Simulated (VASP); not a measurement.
# ZnCo3C (Pm-3m) in VASP: a series of runs

The runs below take ZnCo3C through single point, with PBEsol.

All numbers are computed with VASP 6.6.1; they aren't measurements. Logs are shortened: lines on timing, memory, paths and dates and some standing lists are left out, and cuts for length are marked.

## 1. The cell of the first run

Symmetry: Pm-3m, No. 221, cubic system. The conventional cell has a = 3.598 Å, b = 3.598 Å, c = 3.598 Å, α = 90.00°, β = 90.00°, γ = 90.00°. Within 3.4 Å of Zn (site symmetry m-3m) lie 12 Co at 2.54 Å and 8 C at 3.12 Å. Co (site symmetry 4/mmm) has 2 C at 1.80 Å within 2.4 Å. C (site symmetry m-3m) has 6 Co at 1.80 Å within 2.4 Å.

## 2. Single point, PBEsol, collinear spin, ferromagnetic start

The input, INCAR:

```
SYSTEM = ZnCo3C
ALGO     = Normal         ! electronic algorithm
EDIFF    = 1E-6           ! SCF threshold, eV
ENCUT    = 520            ! plane-wave cutoff, eV
GGA      = PS             ! functional
ISIF     = 2              ! what is computed and relaxed
ISMEAR   = -1             ! smearing method
ISPIN    = 2              ! spin polarisation
LASPH    = .True.         ! aspherical terms in the spheres
LCHARG   = .False.        ! write CHGCAR
LMAXMIX  = 4              ! l up to which the mixer works
LORBIT   = 11             ! projections on sites
LREAL    = .False.        ! projectors in reciprocal space
LWAVE    = .False.        ! write WAVECAR
MAGMOM   = 0 3.2 3.2 3.2 0 ! initial moments
NBANDS   = 34             ! bands
NELM     = 150            ! most SCF steps
PREC     = Accurate       ! precision mode
SIGMA    = 0.2            ! smearing width, eV
```

The input, KPOINTS:

```
k-points
0
Gamma
  6 6 6
  0 0 0
```

The input, POSCAR:

```
ZnCo3C
1.0
    3.5983348715      0.0000000000      0.0000000000
    0.0000000000      3.5983348715      0.0000000000
    0.0000000000      0.0000000000      3.5983348715
Zn Co C
1 3 1
Direct
    0.0000000000      0.0000000000      0.0000000000
    0.0000000000      0.5000000000      0.5000000000
    0.5000000000      0.5000000000      0.0000000000
    0.5000000000      0.0000000000      0.5000000000
    0.5000000000      0.5000000000      0.5000000000
```

Potentials or basis: VASP PAW PBE potentials, release 64 (Zn, Co, C).

Launch:

```bash
cat potpaw_PBE.64/Zn/POTCAR potpaw_PBE.64/Co/POTCAR potpaw_PBE.64/C/POTCAR > POTCAR
mpirun -np 1 vasp_std > vasp.out
```

OUTCAR:

```text
SYSTEM = ZnCo3C
   EDIFF = 1E-6
   ENCUT = 520
   GGA = PS
   ISIF = 2
   ISMEAR = -1
   ISPIN = 2
   LASPH = .True.
   LORBIT = 11
   LREAL = .False.
   NELM = 150
   PREC = Accurate

 ion  position               nearest neighbor table
   1  0.000  0.000  0.000-   2 2.54   3 2.54   4 2.54   2 2.54   4 2.54   2 2.54   3 2.54   2 2.54
                             3 2.54   4 2.54   4 2.54   3 2.54
   2  0.000  0.500  0.500-   5 1.80   5 1.80   4 2.54   1 2.54   1 2.54   3 2.54   1 2.54   4 2.54
                             1 2.54   3 2.54   4 2.54   3 2.54   3 2.54   4 2.54
   3  0.500  0.500  0.000-   5 1.80   5 1.80   4 2.54   1 2.54   2 2.54   4 2.54   2 2.54   1 2.54
                             4 2.54   4 2.54   1 2.54   2 2.54   2 2.54   1 2.54
   4  0.500  0.000  0.500-   5 1.80   5 1.80   3 2.54   1 2.54   1 2.54   3 2.54   2 2.54   3 2.54
                             2 2.54   3 2.54   1 2.54   2 2.54   1 2.54   2 2.54
   5  0.500  0.500  0.500-   2 1.80   3 1.80   4 1.80   3 1.80   4 1.80   2 1.80

  LATTYP: Found a simple cubic cell.
 ALAT       =     3.5983348715

  Lattice vectors:

 A1 = (   3.5983348715,   0.0000000000,   0.0000000000)
 A2 = (   0.0000000000,   3.5983348715,   0.0000000000)
 A3 = (   0.0000000000,   0.0000000000,   3.5983348715)

Analysis of symmetry for initial positions (statically):
=====================================================================
 Subroutine PRICEL returns:
 Original cell was already a primitive cell.

 Routine SETGRP: Setting up the symmetry group for a
 simple cubic supercell.

 Subroutine GETGRP returns: Found 48 space group operations
 (whereof 48 operations were pure point group operations)
 out of a pool of 48 trial point group operations.

The static configuration has the point symmetry O_h .

Analysis of symmetry for dynamics (positions and initial velocities):
=====================================================================
 Subroutine PRICEL returns:
 Original cell was already a primitive cell.

 Routine SETGRP: Setting up the symmetry group for a
 simple cubic supercell.

 Subroutine GETGRP returns: Found 48 space group operations
 (whereof 48 operations were pure point group operations)
 out of a pool of 48 trial point group operations.

The dynamic configuration has the point symmetry O_h .

Analysis of structural, dynamic, and magnetic symmetry:
=====================================================================
 Subroutine PRICEL returns:
 Original cell was already a primitive cell.

 Routine SETGRP: Setting up the symmetry group for a
 simple cubic supercell.

 Subroutine GETGRP returns: Found 48 space group operations
 (whereof 48 operations were pure point group operations)
 out of a pool of 48 trial point group operations.

The overall configuration has the point symmetry O_h .

 Subroutine INISYM returns: Found 48 space group operations
 (whereof 48 operations are pure point group operations),
 and found     1 'primitive' translations

----------------------------------------------------------------------------------------

                                     Primitive cell

  volume of cell :      46.5913

  direct lattice vectors                    reciprocal lattice vectors
     3.598334872  0.000000000  0.000000000     0.277906319  0.000000000  0.000000000
     0.000000000  3.598334872  0.000000000     0.000000000  0.277906319  0.000000000
     0.000000000  0.000000000  3.598334872     0.000000000  0.000000000  0.277906319

  length of vectors
     3.598334872  3.598334872  3.598334872     0.277906319  0.277906319  0.277906319

  position of ions in fractional coordinates (direct lattice)
     0.000000000  0.000000000  0.000000000
     0.000000000  0.500000000  0.500000000
     0.500000000  0.500000000  0.000000000
     0.500000000  0.000000000  0.500000000
     0.500000000  0.500000000  0.500000000

  ion indices of the primitive-cell ions
   primitive index   ion index
                 1           1
                 2           2
                 3           3
                 4           4
                 5           5
[... 26 lines left out ...]

 Following reciprocal coordinates:
            Coordinates               Weight
  0.000000  0.000000  0.000000      1.000000
  0.166667  0.000000  0.000000      6.000000
  0.333333  0.000000  0.000000      6.000000
  0.500000  0.000000  0.000000      3.000000
  0.166667  0.166667  0.000000     12.000000
  0.333333  0.166667  0.000000     24.000000
[... 12 lines left out ...]
  0.500000  0.500000  0.333333      6.000000
  0.500000  0.500000  0.500000      1.000000
   k-points           NKPTS =     20   k-points in BZ     NKDIM =     20   number of bands    NBANDS=     34
   number of dos      NEDOS =    301   number of ions     NIONS =      5
   total plane-waves  NPLWV =  21952
   dimension x,y,z NGX =    28 NGY =   28 NGZ =   28
   dimension x,y,z NGXF=    56 NGYF=   56 NGZF=   56
   ions per type =               1   3   1
[... 20 lines left out ...]
   POTIM  = 0.5000    time-step for ionic-motion
   TEBEG  =    0.0;   TEEND  =   0.0 temperature during run
   PSTRESS=    0.0 pullay stress
   NELECT =      43.0000    total number of electrons
   NUPDOWN=      -1.0000    fix difference up-down
   EMIN   =  10.00;   EMAX   =-10.00  energy-range for DOS
   EFERMI =   0.00;   METHOD = LEGACY
   ISMEAR =    -1;   SIGMA  =   0.20  broadening in eV -4-tet -1-fermi 0-gaus
   EFERMI_NEDOS =   21; number of points for ismear=-14 and -15
   IALGO  =     38    algorithm
   IMIX   =      4    mixing-type and parameters
     AMIX     =   0.40;   BMIX     =  1.00
     AMIX_MAG =   1.60;   BMIX_MAG =  1.00
  volume/ion in A,a.u.               =       9.32        62.88
  Fermi-wavevector in a.u.,A,eV,Ry     =   1.593906  3.012046 34.566101  2.540537
  Thomas-Fermi vector in A             =   2.692063
   LORBIT       =     11    0 simple, 1 ext, 2 COOP (PROOUT), +10 PAW based schemes
   GGA     = PS    functional components
   LHFCALC =     F    Hartree Fock is set to
   AEXX    =    0.0000 exact exchange contribution
   IVDW    =     0    specifies the selected vdW correction
   LEPSILON=     F    determine dielectric tensor
   LRPA    =     F    only Hartree local field effects (RPA)
 spin polarized calculation
  energy-cutoff  :      520.00
  volume of cell :       46.59
 maximum number of plane-waves:      1328
 NGX is ok and might be reduce to    28
   NGX = 13   NGY = 13   NGZ = 13

 number of electron      43.0000008 magnetization       0.0000528

 Free energy of the ion-electron system (eV)
  ---------------------------------------------------
  ext. energy  EPLUGINS =         0.00000000
  ---------------------------------------------------
  free energy    TOTEN  =       -34.86413991 eV

  energy without entropy =      -34.29165335  energy(sigma->0) =      -34.57789663

 E-fermi :   9.4782     XC(G=0): -13.8075

 val. band max:        9.4577034923   @ k =   0.3333   0.1667   0.1667
 cond. band min:       9.4898618829   @ k =   0.0000   0.0000   0.0000
 fundamental gap:      0.0321583906
 Fermi energy:         9.4781973434

 spin component 1

 k-point     1 :       0.0000    0.0000    0.0000
  band No.  band energies     occupation
      1      -5.2682      1.00000
      2       1.4887      1.00000
      3       2.2007      1.00000
      4       2.2007      1.00000
      5       2.4628      1.00000
      6       2.4628      1.00000
[... 709 lines left out ...]
     32      24.2870      0.00000
     33      28.0852      0.00000
 Fermi energy:         9.4781973434

 spin component 2

 k-point     1 :       0.0000    0.0000    0.0000
  band No.  band energies     occupation
      1      -5.2682      1.00000
      2       1.4887      1.00000
      3       2.2007      1.00000
      4       2.2007      1.00000
      5       2.4628      1.00000
      6       2.4628      1.00000
[... 709 lines left out ...]
     32      24.2869      0.00000
     33      28.0853      0.00000
 [bands above 33 left out]

------------------------ aborting loop because EDIFF is reached ----------------------------------------

  FORCE on cell =-STRESS in cart. coord.  units (eV):
  Direction    XX          YY          ZZ          XY          YZ          ZX
  --------------------------------------------------------------------------------------
  -------------------------------------------------------------------------------------
  Total        6.3496181      6.3496181      6.3496181      0.0000000      0.0000000     -0.0000000
  in kB      218.3501301    218.3501301    218.3501301      0.0000000      0.0000000     -0.0000000
  external PRESSURE =     218.3501301 kB  Pullay stress =       0.0000000 kB

 VOLUME and BASIS-vectors are now :
 -----------------------------------------------------------------------------
  energy-cutoff  :      520.00
  volume of cell :       46.59
      direct lattice vectors                 reciprocal lattice vectors
     3.598334872  0.000000000  0.000000000     0.277906319  0.000000000  0.000000000
     0.000000000  3.598334872  0.000000000     0.000000000  0.277906319  0.000000000
     0.000000000  0.000000000  3.598334872     0.000000000  0.000000000  0.277906319

 POSITION                                       TOTAL-FORCE (eV/Angst)
 -----------------------------------------------------------------------------------
      0.00000      0.00000      0.00000         0.000000      0.000000      0.000000
      0.00000      1.79917      1.79917         0.000000      0.000000      0.000000
      1.79917      1.79917      0.00000         0.000000      0.000000      0.000000
      1.79917      0.00000      1.79917         0.000000      0.000000      0.000000
      1.79917      1.79917      1.79917         0.000000      0.000000      0.000000
 -----------------------------------------------------------------------------------
    total drift:                                0.000000      0.000000      0.000000

  FREE ENERGIE OF THE ION-ELECTRON SYSTEM (eV)
  ---------------------------------------------------
  free  energy   TOTEN  =       -34.8641399131 eV

  energy  without entropy=      -34.2916533529  energy(sigma->0) =      -34.57789663

 total charge

# of ion       s       p       d       tot
------------------------------------------
    1        0.604   0.582   9.783  10.969
    2        0.482   0.723   7.557   8.762
    3        0.482   0.723   7.557   8.762
    4        0.482   0.723   7.557   8.762
    5        0.918   1.653   0.000   2.572
--------------------------------------------------
tot          2.967   4.404  32.455  39.826

 magnetization (x)

# of ion       s       p       d       tot
------------------------------------------
    1       -0.000  -0.000   0.000  -0.000
    2        0.000   0.000   0.000   0.000
    3        0.000   0.000   0.000   0.000
    4        0.000   0.000   0.000   0.000
    5       -0.000  -0.000   0.000  -0.000
--------------------------------------------------
tot         -0.000  -0.000   0.000   0.000
```

Run time: 60 s. Hardware: 1 thread of Oxide Virtual Turin-like, shared host; peak memory 0.17 GiB.

What came out:

```
Free energy                                           : -34.8641 eV
Pressure                                              : 21.8 GPa
Net moment                                            : 0.00 μB per cell
Valence electrons inside the program's atomic spheres : Zn 10.97; Co 8.76; C 2.57
```

Caveat: the cell stands under pressure; the moments typed at the start vanished in this run; the PAW data sets were made with another functional, which shifts forces and pressure a little.

## 3. Single point, PBEsol, collinear spin, ferromagnetic start

This run uses another cell than the first one, of 9.58 Å³/atom.

The input, INCAR:

```
SYSTEM = ZnCo3C
PREC     = Accurate       ! precision mode
ENCUT    = 520            ! plane-wave cutoff, eV
EDIFF    = 1E-6           ! SCF threshold, eV
ISMEAR   = -1             ! smearing method
SIGMA    = 0.2            ! smearing width, eV
LREAL    = .FALSE.        ! projectors in reciprocal space
LASPH    = .TRUE.         ! aspherical terms in the spheres
NELM     = 150            ! most SCF steps
ALGO     = Normal         ! electronic algorithm
ISIF     = 2              ! what is computed and relaxed
LWAVE    = .FALSE.        ! write WAVECAR
LCHARG   = .FALSE.        ! write CHGCAR
ISPIN    = 2              ! spin polarisation
MAGMOM   = 0 3.2 3.2 3.2 0 ! initial moments
LORBIT   = 11             ! projections on sites
LMAXMIX  = 4              ! l up to which the mixer works
GGA      = PS             ! functional
NBANDS   = 34             ! bands
```

The input, KPOINTS:

```
regular mesh
0
G
  6 6 6
  0 0 0
```

Changes to POSCAR since step 2:

```diff
@@ -2,5 +2,5 @@
 1.0
-    3.5983348715      0.0000000000      0.0000000000
-    0.0000000000      3.5983348715      0.0000000000
-    0.0000000000      0.0000000000      3.5983348715
+    3.6313489621      0.0000000000      0.0000000000
+    0.0000000000      3.6313489621      0.0000000000
+    0.0000000000      0.0000000000      3.6313489621
 Zn Co C
```

Potentials or basis: VASP PAW PBE potentials, release 64 (Zn, Co, C).

Launch:

```bash
cat potpaw_PBE.64/Zn/POTCAR potpaw_PBE.64/Co/POTCAR potpaw_PBE.64/C/POTCAR > POTCAR
mpirun -np 1 vasp_std > vasp.out
```

Wall time 98 s (1 thread of Oxide Virtual Turin-like, shared host); peak memory 0.17 GiB.

Results (log left out):

```yaml
Free_energy: -35.0044 eV
Pressure: 13.1 GPa
Net_moment: 0.00 μB per cell
Valence_electrons_inside_the_program's_atomic_spheres: Zn 10.93; Co 8.69; C 2.54
```

Levels at points of the mesh, in eV from the Fermi level:
Spin up:
```
           k point  band 20  band 21  band 22  band 23  band 24  band 25
(0.00, 0.00, 0.00)    -0.72     0.00     0.00     0.00     0.28     4.33
(0.50, 0.00, 0.00)    -0.91    -0.48     0.00     0.94     0.94     4.27
(0.50, 0.50, 0.00)    -0.93    -0.45     0.29     0.74     0.74     2.26
(0.50, 0.50, 0.50)    -0.41    -0.41     0.03     0.03     0.03     2.79
```
Spin down:
| k point | band 19 | band 20 | band 21 | band 22 | band 23 | band 24 | band 25 | band 26 |
| --- | --- | --- | --- | --- | --- | --- | --- | --- |
| (0.00, 0.00, 0.00) | -0.72 | -0.72 | 0.00 | 0.00 | 0.00 | 0.28 | 4.33 | 5.02 |
| (0.50, 0.00, 0.00) | -1.01 | -0.91 | -0.48 | 0.00 | 0.94 | 0.94 | 4.27 | 4.78 |
| (0.50, 0.50, 0.00) | -0.98 | -0.93 | -0.45 | 0.29 | 0.74 | 0.74 | 2.26 | 6.63 |
| (0.50, 0.50, 0.50) | -1.52 | -0.41 | -0.41 | 0.03 | 0.03 | 0.03 | 2.79 | 2.79 |

Caveat: the cell stands under pressure; the moments typed at the start vanished in this run; the PAW data sets were made with another functional, which shifts forces and pressure a little.

## 4. Single point, PBEsol, collinear spin, ferromagnetic start

This run uses another cell than the first one, of 9.84 Å³/atom.

The input, INCAR:

```
SYSTEM = ZnCo3C
ALGO = Normal ; EDIFF = 1E-7
ENCUT = 520 ; GGA = PS
ISIF = 2 ; ISMEAR = -1
ISPIN = 2 ; LASPH = .TRUE.
LCHARG = .FALSE. ; LMAXMIX = 4
LORBIT = 11 ; LREAL = .FALSE.
LWAVE = .FALSE. ; MAGMOM = 0 3.2 3.2 3.2 0
NBANDS = 34 ; NELM = 150
PREC = Accurate ; SIGMA = 0.2
```

The input, KPOINTS:

```
k-points
0
G
  6 6 6
  0 0 0
```

Changes to POSCAR since step 3:

```diff
@@ -2,5 +2,5 @@
 1.0
-    3.6313489621      0.0000000000      0.0000000000
-    0.0000000000      3.6313489621      0.0000000000
-    0.0000000000      0.0000000000      3.6313489621
+    3.6637734364      0.0000000000      0.0000000000
+    0.0000000000      3.6637734364      0.0000000000
+    0.0000000000      0.0000000000      3.6637734364
 Zn Co C
```

Launch:

```bash
cat potpaw_PBE.64/Zn/POTCAR potpaw_PBE.64/Co/POTCAR potpaw_PBE.64/C/POTCAR > POTCAR
mpirun -np 1 vasp_std > vasp.out
```

Wall time 96 s (1 thread of Oxide Virtual Turin-like, shared host); peak memory 0.17 GiB.

It converged, with:

```yaml
Free_energy: -35.0789 eV
Pressure: 5.5 GPa
Net_moment: 0.00 μB per cell
Valence_electrons_inside_the_program's_atomic_spheres: Zn 10.89; Co 8.62; C 2.52
```

Levels at points of the mesh, in eV from the Fermi level:
Spin up:
```csv
k point,band 20,band 21,band 22,band 23,band 24,band 25
"(0.00, 0.00, 0.00)",-0.70,-0.01,-0.01,-0.01,0.26,4.13
"(0.50, 0.00, 0.00)",-0.89,-0.47,-0.01,0.91,0.91,4.12
"(0.50, 0.50, 0.00)",-0.92,-0.44,0.27,0.70,0.70,2.18
"(0.50, 0.50, 0.50)",-0.40,-0.40,0.02,0.02,0.02,2.67
```
Spin down:
```
           k point  band 20  band 21  band 22  band 23  band 24  band 25
(0.00, 0.00, 0.00)    -0.70    -0.01    -0.01    -0.01     0.26     4.13
(0.50, 0.00, 0.00)    -0.89    -0.47    -0.01     0.91     0.91     4.12
(0.50, 0.50, 0.00)    -0.92    -0.44     0.27     0.70     0.70     2.18
(0.50, 0.50, 0.50)    -0.40    -0.40     0.02     0.02     0.02     2.67
```

Caveat: the cell stands under pressure; the moments typed at the start vanished in this run; the PAW data sets were made with another functional, which shifts forces and pressure a little.

## 5. Single point, PBEsol, collinear spin, ferromagnetic start

This run uses another cell than the first one, of 10.09 Å³/atom.

The input, INCAR:

```
PREC = Accurate
ENCUT = 520
EDIFF = 1E-6
ISMEAR = -1
SIGMA = 0.2
LREAL = F
LASPH = T
NELM = 150
ALGO = Normal
ISIF = 2
LWAVE = F
LCHARG = F
ISPIN = 2
MAGMOM = 0 3.2 3.2 3.2 0
LORBIT = 11
LMAXMIX = 4
GGA = PS
NBANDS = 34
```

The input, KPOINTS:

```
regular mesh
0
Gamma
  6 6 6
```

Changes to POSCAR since step 4:

```diff
@@ -2,5 +2,5 @@
 1.0
-    3.6637734364      0.0000000000      0.0000000000
-    0.0000000000      3.6637734364      0.0000000000
-    0.0000000000      0.0000000000      3.6637734364
+    3.6956339350      0.0000000000      0.0000000000
+    0.0000000000      3.6956339350      0.0000000000
+    0.0000000000      0.0000000000      3.6956339350
 Zn Co C
```

Launch:

```bash
cat potpaw_PBE.64/Zn/POTCAR potpaw_PBE.64/Co/POTCAR potpaw_PBE.64/C/POTCAR > POTCAR
mpirun -np 1 vasp_std > vasp.out
```

Run time: 1.8 min. Hardware: 1 thread of Oxide Virtual Turin-like, shared host; peak memory 0.17 GiB.

The run converged. Its results:

```yaml
Free_energy: -35.0965 eV
Pressure: -1.0 GPa
Net_moment: 0.00 μB per cell
Valence_electrons_inside_the_program's_atomic_spheres: Zn 10.86; Co 8.55; C 2.49
```

Levels at points of the mesh, in eV from the Fermi level:
Spin up:
```csv
k point,band 20,band 21,band 22,band 23,band 24,band 25
"(0.00, 0.00, 0.00)",-0.68,-0.02,-0.02,-0.02,0.25,3.94
"(0.50, 0.00, 0.00)",-0.86,-0.45,-0.02,0.87,0.87,3.98
"(0.50, 0.50, 0.00)",-0.91,-0.43,0.25,0.67,0.67,2.11
"(0.50, 0.50, 0.50)",-0.39,-0.39,0.01,0.01,0.01,2.57
```
Spin down:
```csv
k point,band 20,band 21,band 22,band 23,band 24,band 25
"(0.00, 0.00, 0.00)",-0.68,-0.02,-0.02,-0.02,0.25,3.94
"(0.50, 0.00, 0.00)",-0.86,-0.45,-0.02,0.87,0.87,3.98
"(0.50, 0.50, 0.00)",-0.91,-0.43,0.25,0.67,0.67,2.11
"(0.50, 0.50, 0.50)",-0.39,-0.39,0.01,0.01,0.01,2.57
```

Caveat: the moments typed at the start vanished in this run; the PAW data sets were made with another functional, which shifts forces and pressure a little.
